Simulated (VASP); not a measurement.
# Au: convergence, equation of state

Au, Fm-3m (no. 225), 1 atom in the cell. PBE; PAW potentials Au (PBE set). VASP 6.6.1.

Wanted: equilibrium volume within 0.05 %; bulk modulus within 0.4 %.

What the run is for: equation of state; Accuracy asked: tight.

The series start from Plane-wave cutoff (eV): 300; Smearing width (eV): 0.07; k-point mesh: 15 × 15 × 15; Volumes: 5 from 0.92 to 1.08; Precision mode (PREC): Accurate; Electronic threshold (eV): 1e-6; Aspherical gradient terms in the spheres (LASPH): yes; Start of each volume: each volume from scratch. Each series keeps the choices made before it, and each single choice may use up half of a tolerance. Times cover all steps of a run.

## Plane-wave cutoff (eV)

| Plane-wave cutoff (eV) | Equilibrium volume (Å³/atom) | Bulk modulus (GPa) | Time (s) |
|---|---|---|---|
| 180 | 17.65 | 68.34 | 18 |
| 230 | 17.97 | 138.3 | 22 |
| 260 | 17.96 | 138.4 | 23 |
| 300 | 17.96 | 138.7 | 29 |
| 340 | 17.96 | 139.1 | 40 |
| 400 | 17.95 | 139.5 | 46 |
| 480 | 17.95 | 139.5 | 44 |
| 600 (reference) | 17.94 | 139.5 | 65 |

Chosen: 480, the loosest value from which every tighter one stays within half of the tolerance.

## Smearing width (eV)

| Smearing width (eV) | Equilibrium volume (Å³/atom) | Bulk modulus (GPa) | Time (s) |
|---|---|---|---|
| 0.3 | 17.94 | 140 | 72 |
| 0.2 | 17.94 | 140.8 | 73 |
| 0.15 | 17.94 | 140.4 | 66 |
| 0.1 | 17.95 | 139.8 | 56 |
| 0.07 | 17.95 | 139.5 | 44 |
| 0.04 (reference) | 17.95 | 139.4 | 53 |

Chosen: 0.07.

These runs use the 15 × 15 × 15 mesh.

## k-point mesh

| k-point mesh | Equilibrium volume (Å³/atom) | Bulk modulus (GPa) | Time (s) |
|---|---|---|---|
| 5 × 5 × 5 | 17.87 | 145.4 | 15 |
| 6 × 6 × 6 | 18.08 | 139.5 | 18 |
| 8 × 8 × 8 | 18.05 | 139.2 | 23 |
| 10 × 10 × 10 | 18.03 | 134.7 | 25 |
| 13 × 13 × 13 | 17.92 | 141.7 | 41 |
| 15 × 15 × 15 | 17.95 | 139.5 | 44 |
| 18 × 18 × 18 (reference) | 17.96 | 141.3 | 74 |

Chosen: 18 × 18 × 18; the next looser run is off by more than half of the tolerance, so convergence isn't shown beyond this value.

## Volumes

| Volumes | Equilibrium volume (Å³/atom) | Bulk modulus (GPa) | Time (s) |
|---|---|---|---|
| 5 from 0.88 to 1.12 | 17.96 | 141 | 73 |
| 5 from 0.92 to 1.08 | 17.96 | 141.3 | 74 |
| 7 from 0.91 to 1.09 (reference) | 17.96 | 141.1 | 108 |

Chosen: 5 from 0.88 to 1.12.

## Precision mode (PREC)

| Precision mode (PREC) | Equilibrium volume (Å³/atom) | Bulk modulus (GPa) | Time (s) |
|---|---|---|---|
| SingleN | 17.96 | 141.1 | 32 |
| Normal | 17.96 | 141 | 34 |
| Accurate (reference) | 17.96 | 141 | 73 |

Chosen: SingleN.

## Electronic threshold (eV)

| Electronic threshold (eV) | Equilibrium volume (Å³/atom) | Bulk modulus (GPa) | Time (s) |
|---|---|---|---|
| 0.001 | 17.96 | 141.1 | 31 |
| 0.0001 | 17.96 | 141.1 | 32 |
| 1e-5 | 17.96 | 141.1 | 34 |
| 1e-6 | 17.96 | 141.1 | 32 |
| 1e-7 (reference) | 17.96 | 141.1 | 40 |

Chosen: 0.001.

## Aspherical gradient terms in the spheres (LASPH)

| Aspherical gradient terms in the spheres (LASPH) | Equilibrium volume (Å³/atom) | Bulk modulus (GPa) | Time (s) |
|---|---|---|---|
| no | 17.96 | 141.1 | 31 |
| yes (reference) | 17.96 | 141.1 | 31 |

Chosen: no.

## Start of each volume

| Start of each volume | Equilibrium volume (Å³/atom) | Bulk modulus (GPa) | Time (s) |
|---|---|---|---|
| each volume from scratch | 17.96 | 141.1 | 31 |
| orbitals of the volume before (WAVECAR) | 17.96 | 141.1 | 21 |

Chosen: orbitals of the volume before (WAVECAR), the fastest of those that stay within half of the tolerance.

## All choices together

| Input | Equilibrium volume (Å³/atom) | Bulk modulus (GPa) | Time (s) |
|---|---|---|---|
| the program's defaults (naive) | 17.99 | 194.8 | 5.5 |
| chosen settings | 17.96 | 141.1 | 21 |
| reference settings throughout | 17.96 | 140.7 | 129 |

The chosen settings stay within the tolerance of the reference run, but the reference itself isn't shown to be converged in: k-point mesh.

## The input

INCAR:
```
GGA = PE
ISMEAR = 0
SIGMA = 0.07
LWAVE = True
LCHARG = False
ISIF = 2
NSW = 0
PREC = SingleN
LASPH = False
LREAL = False
ALGO = Normal
EDIFF = 0.001
NELM = 120
GGA_COMPAT = False
ENCUT = 480
```

KPOINTS:
```
Automatic mesh
0
Gamma
  18 18 18
  0 0 0
```

POSCAR.step1:
```
Au
1.0
    0.0000000000      1.9501078818      1.9501078818
    1.9501078818      0.0000000000      1.9501078818
    1.9501078818      1.9501078818      0.0000000000
Au
1
Direct
    0.0000000000      0.0000000000      0.0000000000
```

POSCAR.step2:
```
Au
1.0
    0.0000000000      1.9934577312      1.9934577312
    1.9934577312      0.0000000000      1.9934577312
    1.9934577312      1.9934577312      0.0000000000
Au
1
Direct
    0.0000000000      0.0000000000      0.0000000000
```

POSCAR.step3:
```
Au
1.0
    0.0000000000      2.0350000000      2.0350000000
    2.0350000000      0.0000000000      2.0350000000
    2.0350000000      2.0350000000      0.0000000000
Au
1
Direct
    0.0000000000      0.0000000000      0.0000000000
```

POSCAR.step4:
```
Au
1.0
    0.0000000000      2.0749120936      2.0749120936
    2.0749120936      0.0000000000      2.0749120936
    2.0749120936      2.0749120936      0.0000000000
Au
1
Direct
    0.0000000000      0.0000000000      0.0000000000
```

POSCAR.step5:
```
Au
1.0
    0.0000000000      2.1133450995      2.1133450995
    2.1133450995      0.0000000000      2.1133450995
    2.1133450995      2.1133450995      0.0000000000
Au
1
Direct
    0.0000000000      0.0000000000      0.0000000000
```

Commands (each step's output is kept before the next begins):
```
cat potpaw_PBE.64/Au/POTCAR > POTCAR
cp POSCAR.step1 POSCAR
mpirun -np 1 vasp_std > vasp.out
cp POSCAR.step2 POSCAR
mpirun -np 1 vasp_std > vasp.out
cp POSCAR.step3 POSCAR
mpirun -np 1 vasp_std > vasp.out
cp POSCAR.step4 POSCAR
mpirun -np 1 vasp_std > vasp.out
cp POSCAR.step5 POSCAR
mpirun -np 1 vasp_std > vasp.out
```

The chosen input took VASP 6.6.1 21 s on 1 core (Intel Xeon Platinum 8488C (Sapphire Rapids)), a shared host.

## An input that fails: cutoff far too low

It runs to its end, but against the unchanged starting input it is off by 3.3 % in the equilibrium volume, 43 % in the bulk modulus.

Changes against the starting input:
```
(all steps)
- PREC = Accurate
- NELM = 120
- ENCUT = 300
+ PREC = Low
+ NELM = 69
+ ENCUT = 140
```
